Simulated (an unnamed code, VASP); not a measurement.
# SnS2: VASP beside the unnamed code, part 2 of 2

Aim: how closely do two programs agree when they are given the same cell, functional and k mesh? The cell is taken from a series of VASP runs on this material, whose earlier steps may have relaxed, scaled or displaced it; both programs get it as it stands.

VASP 6.6.1 and the unnamed code.

So far: The structure; VASP: band structure, PBE0.

### Step 3. The unnamed code: band structure, PBE0

Level of this step: the unnamed code beside VASP: Kohn-Sham DFT, plane waves, PBE0 (unnamed code).

The unnamed code runs on its default PAW (the set named soft_2) files.

The same cell, functional, mesh and smearing now go to the unnamed code, which takes its cutoff from its data sets.

File input.yaml:

```yaml
crystal:
  lattice:
    - [3.6455999082, 0.0, 0.0]
    - [-1.8227999541, 3.1571821325, 0.0]
    - [0.0, 0.0, 5.8934]
  atoms:
    - { symbol: Sn, position: [0.0, 0.0, 0.0] }
    - { symbol: S, position: [0.6666666667, 0.3333333333, 0.751612321] }
    - { symbol: S, position: [0.3333333333, 0.6666666667, 0.248387679] }
hamiltonian:
  xc: pbe0
  pseudopotentials: { kind: paw }
kpoints:
  mp_grid: { grid: [5, 5, 3] }
  band_path:
    path:
      - [0.0, 0.0, 0.0]
      - [0.44444, 0.0, 0.0]
      - [0.38889, 0.22222, 0.0]
      - [0.18519, 0.18519, 0.0]
      - [0.07407, 0.07407, 0.0]
      - [0.0, 0.0, 0.11111]
      - [0.0, 0.0, 0.5]
      - [0.44444, 0.0, 0.5]
      - [0.38889, 0.22222, 0.5]
      - [0.18519, 0.18519, 0.5]
      - [0.5, 0.0, 0.38889]
      - [0.5, 0.0, 0.33333]
      - [0.33333, 0.33333, 0.0]
      - [0.33333, 0.33333, 0.5]
    npoints: 1
scf:
  occupations: { method: gaussian, width: 0.03 }
  n_extra_bands: 7
output:
  forces: true
  stress: true
  eigenvalues: true
```

On the command line:

```console
$ dft run input.yaml --threads 4 --pin off --max-ram 9216MiB --backend cpu --events-out ev --progress --plain --runs-dir out
```

Numbers of over 12 decimals in the logs are rounded to 6 here.

The log of the run:

```text
Warning: output.stress: scf.convergence.dr2_threshold = 1e-7 eV (the SCF's general default) is looser than the 3e-10 eV advised for a printed stress (1e-10 eV for each atom of the cell: 3). What an SCF threshold leaves in a stress goes as its square root, and in the free energy as the threshold itself, and one threshold admits the most on a small cell: [figures from the program's tests cut] Set scf.convergence.dr2_threshold to 3e-10 eV or tighter. The threshold is an SCF's pass mark: one that does not reach it within its budget of iterations ends unconverged, or closes short of it on a stop that the run arms, and scf.convergence.dr2_threshold's page says what that costs each kind of run
Warning: output.stress: scf.exx.energy_threshold = 1e-6 eV is looser than the 3e-8 eV advised for a stress under a hybrid functional (1e-8 eV for each atom of the cell: 3). Every SCF of the exchange loop can meet its threshold on dr2 while the loop round them stops early: no threshold on dr2 bounds what that leaves in the stress. Set scf.exx.energy_threshold to 3e-8 eV or tighter. The threshold is the loop's pass mark: a loop that does not reach it within its budget of cycles ends unconverged, and scf.exx.energy_threshold's page has the law
scf.n_extra_bands = 7 over 13 filled bands (N_el = 26.0): the run solves 20 bands
Engine: dft, aarch64-unknown-linux-gnu
Pseudopotentials: kind: paw
Pseudopotential: Sn, paw, valence charge 14, recommended cutoff 420 eV (normal), Sn.paw
Pseudopotential: S, paw, valence charge 6, recommended cutoff 420 eV (normal), S.paw
Functional definition: PBE0
  parameter a = 0.25
  parameter kappa = 0.804
  parameter beta = 0.066725
  exchange = (1 - a)*pbe_x(kappa = kappa, mu = beta*pi^2/3) + a*exact_x
  correlation = pbe_c(beta = beta)
Crystal: 3 atoms, lattice volume = 67.832 Å³
Basis set: ecut = 420 eV, 1315 PW (Γ), exchange–correlation on 50×50×80 points (8 copies of the dense FFT grid, shifted against one another)
Bands: 20, of which v1, the nominal top of the filled ones, is band 13 counted from 1 (12 counted from 0)
Symmetry: 12 space group operations
Space group: P-3m1 (ITA 164), of the structure as read, at distance tolerance 4.1e-5 Å
k-points: 12 of 75
Non-local potential: Sn, projectors of the file, l = 0: 2, l = 1: 2, l = 2: 2, l = 3: 2
Non-local potential: S, projectors of the file, l = 0: 2, l = 1: 2, l = 2: 2
PAW form: soft (Blöchl's): semilocal exchange-correlation on the pseudo side does not see the compensation charge
PAW frozen core: Sn, regenerated for the run's functional, and the local potential with it (the file was generated under x = pbe(κ = 0.804, μ = 0.219515), c = pbe(β = 0.066725))
PAW frozen core: S, regenerated for the run's functional, and the local potential with it (the file was generated under x = pbe(κ = 0.804, μ = 0.219515), c = pbe(β = 0.066725))
PAW one-centre angular grid: Sn, 590 points (default); XC on 64 Gauss nodes
PAW one-centre angular grid: S, 110 points (default); XC on 64 Gauss nodes
Initial density: superposition of atomic densities (neutral atoms: chi_scale 0, normalization atom), corrected by the library's trained network
Initial wavefunctions: pseudopotential atomic-orbital guess
Functional: x = pbe(κ = 0.804, μ = 0.219515), c = pbe(β = 0.066725), warm-up for x = 0.75 pbe(κ = 0.804, μ = 0.219515) + 0.25 exact, c = pbe(β = 0.066725)
SCF iter   1: F=—  HF=-7829.384339 eV  |F-HF|=—  |Δ(HF+E_count)|=         —  Δρ=1.27e-3  dr2=1.21e-3  ethr=1.77e-3  ⟨swp⟩=13.2  Hψ=1284  notcnv=0
preconditioner: auto → none  [insulator: Δε(μ)=1.476 eV  Ē_g=17.791 eV  σ=0.030 eV  W_gap=1.00  n_scr=22 (ndim 8)  ℏωp=23.0 eV  f_vac=0.024  D(μ)=0.00/eV (n_scr^D=0)]
SCF iter   2: F=—  HF=-7829.384643 eV  |F-HF|=—  |Δ(HF+E_count)|=   3.04e-4  Δρ=6.82e-4  dr2=4.10e-4  ethr=4.64e-6  ⟨swp⟩=4.8  Hψ=771  notcnv=0  defer=3
SCF iter   3: F=-7829.384731 eV  HF=-7829.384661 eV  |F-HF|=6.94e-5  |Δ(HF+E_count)|=   1.81e-5  Δρ=4.17e-4  dr2=6.59e-5  ethr=1.58e-6  ⟨swp⟩=3.2  Hψ=453  notcnv=0  defer=2
SCF 1 stopped early in 3 iterations: F = -7829.384731 eV  dr2 = 6.59e-5
  greatest PAW one-centre occupation: 0.993 electrons in one spin orbital (limit 2), on the Sn atom at site 0 (counted from 0), in its partial waves of l = 2
Initial density: handed on by an earlier stage of this run
Initial wavefunctions: those handed on with the density
Functional: x = 0.75 pbe(κ = 0.804, μ = 0.219515) + 0.25 exact, c = pbe(β = 0.066725)
Frozen-core exchange: fock
SCF iter   1: F=—  HF=-7834.272149 eV  |F-HF|=—  |Δ(HF+E_count)|=         —  Δρ=6.08e-3  dr2=1.81e-2  ethr=2.53e-6  ⟨swp⟩=8.7  Hψ=1249  notcnv=0
preconditioner: auto → none  [insulator: Δε(μ)=3.055 eV  Ē_g=20.668 eV  σ=0.030 eV  W_gap=1.00  n_scr=22 (ndim 8)  ℏωp=23.0 eV  f_vac=0.025  D(μ)=0.00/eV (n_scr^D=0)]
SCF iter   2: F=—  HF=-7834.267600 eV  |F-HF|=—  |Δ(HF+E_count)|=   4.55e-3  Δρ=2.72e-3  dr2=5.19e-3  ethr=2.53e-6  ⟨swp⟩=4.0  Hψ=758  notcnv=0
SCF iter   3: F=—  HF=-7834.279879 eV  |F-HF|=—  |Δ(HF+E_count)|=   1.23e-2  Δρ=1.88e-3  dr2=2.50e-3  ethr=2.53e-6  ⟨swp⟩=4.0  Hψ=790  notcnv=0
iter 4 solved again at ethr=1.38e-7 eV; its pass at ethr=2.53e-6 eV (dr2=3.60e-5 eV) is discarded
SCF iter   4: F=—  HF=-7834.279191 eV  |F-HF|=—  |Δ(HF+E_count)|=   6.89e-4  Δρ=2.28e-4  dr2=1.19e-4  ethr=1.38e-7  ⟨swp⟩=3.3  Hψ=889  notcnv=0
SCF iter   5: F=—  HF=-7834.279546 eV  |F-HF|=—  |Δ(HF+E_count)|=   3.55e-4  Δρ=2.09e-4  dr2=5.72e-5  ethr=1.37e-7  ⟨swp⟩=4.0  Hψ=582  notcnv=0
SCF iter   6: F=-7834.279530 eV  HF=-7834.279533 eV  |F-HF|=2.22e-6  |Δ(HF+E_count)|=   1.38e-5  Δρ=4.23e-5  dr2=4.40e-6  ethr=1.37e-7  ⟨swp⟩=3.4  Hψ=453  notcnv=0
SCF 2 stopped early in 6 iterations: F = -7834.279530 eV  dr2 = 4.40e-6
  Residual-converged pass: ⟨swp⟩=4.7  Hψ=659  notcnv=0  max |occ|·‖R‖ = 6.2e-6 eV (tolerance 6.7e-6 eV)  dr2=4.58e-6  dr2_onsite=3.47e-8  max |Δocc| = 0.0e0
hybrid outer 1: dexx = +1.494e-2 eV, tail = 4.71e-5 eV
Frozen-core exchange: fock
SCF iter   1: F=—  HF=-7834.279405 eV  |F-HF|=—  |Δ(HF+E_count)|=         —  Δρ=2.46e-5  dr2=6.66e-7  ethr=9.06e-7  ⟨swp⟩=4.9  Hψ=637  notcnv=0
preconditioner: auto → none  [insulator: Δε(μ)=3.090 eV  Ē_g=20.724 eV  σ=0.030 eV  W_gap=1.00  n_scr=22 (ndim 8)  ℏωp=23.0 eV  f_vac=0.025  D(μ)=0.00/eV (n_scr^D=0)]
SCF iter   2: F=—  HF=-7834.279405 eV  |F-HF|=—  |Δ(HF+E_count)|=   6.50e-7  Δρ=1.42e-5  dr2=1.02e-7  ethr=2.28e-9  ⟨swp⟩=4.2  Hψ=597  notcnv=0
SCF iter   3: F=—  HF=-7834.279405 eV  |F-HF|=—  |Δ(HF+E_count)|=   1.88e-8  Δρ=5.80e-6  dr2=1.40e-8  ethr=2.98e-10  ⟨swp⟩=3.6  Hψ=476  notcnv=0  defer=1
SCF iter   4: F=—  HF=-7834.279405 eV  |F-HF|=—  |Δ(HF+E_count)|=   4.38e-8  Δρ=1.76e-6  dr2=8.29e-9  ethr=2.96e-11  ⟨swp⟩=4.5  Hψ=696  notcnv=0  defer=3
SCF iter   5: F=-7834.279405 eV  HF=-7834.279405 eV  |F-HF|=1.82e-11  |Δ(HF+E_count)|=   2.53e-9  Δρ=2.53e-7  dr2=1.22e-10  ethr=2.96e-11  ⟨swp⟩=3.1  Hψ=444  notcnv=0
SCF 3 converged in 5 iterations: F = -7834.279405 eV  dr2 = 1.22e-10
  Residual-converged pass: ⟨swp⟩=4.0  Hψ=587  notcnv=0  max |occ|·‖R‖ = 5.4e-7 eV (tolerance 5.4e-7 eV)  dr2=1.18e-10  dr2_onsite=5.60e-12  max |Δocc| = 0.0e0
hybrid outer 2: dexx = +5.894e-7 eV, tail = 7.79e-9 eV, Δε = 1.98e-3 eV (about 4.44e-5 eV left of the loop's levels), ΔF = 7.23e-3 eV/Å (tail 7.57e-4)
NSCF: frozen V_eff on 14 k-points
hybrid SCF converged: 2 outer / 11 inner (+3 warm-up), last move |dexx| = 5.89e-7 eV, tail = 7.79e-9 eV
Stability not checked: this state was not tested for a lower state beside it, because the functional holds exact exchange (a hybrid, or Hartree-Fock), whose exchange loop this test does not read (fock_operator; see scf.lower_state_search)
Free energy (F): -7834.279405 eV
Frozen-core exchange: fock
Harris-Foulkes:  -7834.279405 eV  (|F-HF|=1.82e-11)
Internal energy: -7834.279405 eV  (E = F + TS)
E sigma→0 (E₀):  -7834.279405 eV
Fermi energy:    7.059922 eV
--- Per-component energies (eV) ---
  E_band       = -172.341903
  E_kinetic    = 400.188228
  E_local      = -1593.239894  (includes V_loc(G=0)·N_el)
  E_nonlocal   = 26.027961
  E_hartree    = 846.640617
  E_xc         = -440.536852
  E_vxc        = -207.788365  (∫ρ·V_xc dr)
  E_exx        = -69.904008  (= α·E_x^exact, valence–valence)
  E_paw        = -5413.953893  (= ΣΔE_a)
  E_vpaw       = -351.002994  (= ΣTr[D̂ρ^β])
  E_aug_tail   = 0.000002  (compensation charges beyond the density's cutoff)
  E_ewald      = -1589.598902
  E_core_change = 0.097335  (= ΣΔE_core)
  E_smearing   = -0.000000  (= −TS)
  E_closure    = 0.000000  (closes the sum)
  Σ components = -7834.279405   (vs F -7834.279405, Δ=0.00e0)
--- Forces (eV/Å), atoms counted from 1 ---
  atom   1  Sn     0.00000000    -0.00000000     0.00000000
  atom   2  S      0.00000000    -0.00000000     0.25458949
  atom   3  S      0.00000000     0.00000000    -0.25458949
  max |Σ_I F_I| component: 2.59e-31 eV/Å
--- Stress (GPa, compression-positive) ---
        0.817329       0.000000       0.000000
        0.000000       0.817329       0.000000
        0.000000       0.000000       0.429096
  P = ⅓ Tr σ = 0.6879 GPa (6.879 kbar)
--- Band table (eV; the first three rows and the last of 12) ---
  k-point 0: bands = [... 9 lower, 4.8519, 5.1967, 5.1967, 5.5149, 9.1507, 10.8510, 12.8216, 12.8216, ... 3 higher]
  k-point 1: bands = [... 9 lower, 4.7768, 4.7768, 5.3078, 5.3078, 10.1121, 10.9216, 12.6078, 12.6078, ... 3 higher]
  k-point 2: bands = [... 9 lower, 3.7240, 3.8065, 5.4271, 5.4537, 10.1150, 11.8549, 13.2628, 13.5173, ... 3 higher]
  k-point 11: bands = [... 9 lower, 1.5662, 2.5328, 4.6000, 5.0929, 9.7473, 12.8967, 13.4081, 14.2807, ... 3 higher]
```

Run time: 72 s. Hardware: 4 threads of Arm Neoverse N1, shared host; peak memory 1 GiB.

### Step 4. Comparison

Known differences besides the potentials themselves: exact exchange at q = 0 is treated differently, which shows on coarse meshes; VASP keeps PBE cores, the unnamed code makes them for the functional; the cutoff is 420 eV in the unnamed code and 350 eV in VASP; VASP takes a coarser grid for exact exchange (PRECFOCK = Fast). Total energies have different zeros and are not compared.

The two programs side by side:

```
                     quantity  unnamed  VASP  difference
gap over the path points (eV)   3.024  3.037      -0.013
```

Forces (eV/Å; atoms numbered as in POSCAR):

```
atom       unnamed x, y, z          VASP x, y, z
 Sn1   0.000, 0.000, 0.000   0.000, 0.000, 0.000
  S2   0.000, 0.000, 0.255   0.000, 0.000, 0.262
  S3  0.000, 0.000, -0.255  0.000, 0.000, -0.262
```

Levels at points of the path, from each program's valence-band top (eV; 4 filled, then empty):

```
k (reciprocal lattice)                                 unnamed                                    VASP
     0.000 0.000 0.000  -0.68 -0.34 -0.34 -0.02 3.62 5.32 7.29  -0.68 -0.34 -0.34 -0.02 3.65 5.35 7.31
     0.444 0.000 0.000  -3.04 -2.75 -0.97 -0.26 3.33 6.26 7.74  -3.04 -2.73 -0.96 -0.25 3.34 6.29 7.75
     0.389 0.222 0.000  -3.74 -3.06 -1.55 -1.21 3.79 8.39 8.44  -3.72 -3.06 -1.54 -1.21 3.80 8.42 8.46
     0.185 0.185 0.000  -3.73 -1.62 -1.39 -0.25 4.41 7.79 7.92  -3.72 -1.61 -1.37 -0.24 4.41 7.82 7.94
     0.074 0.074 0.000   -1.67 -0.54 -0.38 0.00 4.46 6.20 6.86   -1.66 -0.54 -0.36 0.00 4.49 6.22 6.88
     0.000 0.000 0.111  -0.70 -0.32 -0.32 -0.28 3.80 5.33 7.25  -0.69 -0.32 -0.32 -0.28 3.84 5.36 7.27
     0.000 0.000 0.500  -0.78 -0.78 -0.20 -0.20 4.83 5.40 7.00  -0.77 -0.77 -0.20 -0.20 4.87 5.43 7.02
     0.444 0.000 0.500  -2.57 -1.99 -0.83 -0.62 3.14 6.46 7.46  -2.56 -1.99 -0.82 -0.62 3.15 6.49 7.48
     0.389 0.222 0.500  -4.17 -3.28 -0.52 -0.36 4.51 7.16 7.47  -4.15 -3.27 -0.51 -0.35 4.51 7.18 7.48
     0.185 0.185 0.500  -3.10 -2.10 -0.81 -0.80 4.48 7.22 8.33  -3.09 -2.08 -0.80 -0.79 4.49 7.24 8.34
```

The forces differ by 3.7 meV/Å r.m.s., which is 3.0 % of the r.m.s. force of 0.12 eV/Å (both taken over all components). Among the levels compared at these points, filled levels agree within 18 meV and empty ones within 42 meV.

### Step 5. Outcome

```json
{
 "difference in gap over the path points (band structure, PBE0)": "-0.013 eV"
}
```

In words: The difference in gap over the path points is -0.013 eV (band structure, PBE0), within the 0.08 eV picked in this series as the mark of a large difference. How closely two codes agree says nothing of how well the functional describes the real material.

[Lines on the potential files, build, host, timing and source positions are cut from VASP's logs without a mark.]

[Logs are printed without paths, hosts, clocks, repeated set-up lines and the standing remarks that a program may print on its own settings, such as how far it seeks lower states.]

[Hosts, paths, dates, database ids (printed as entryN), source tags and the programs' standing remarks are cut or masked in the printed files.]
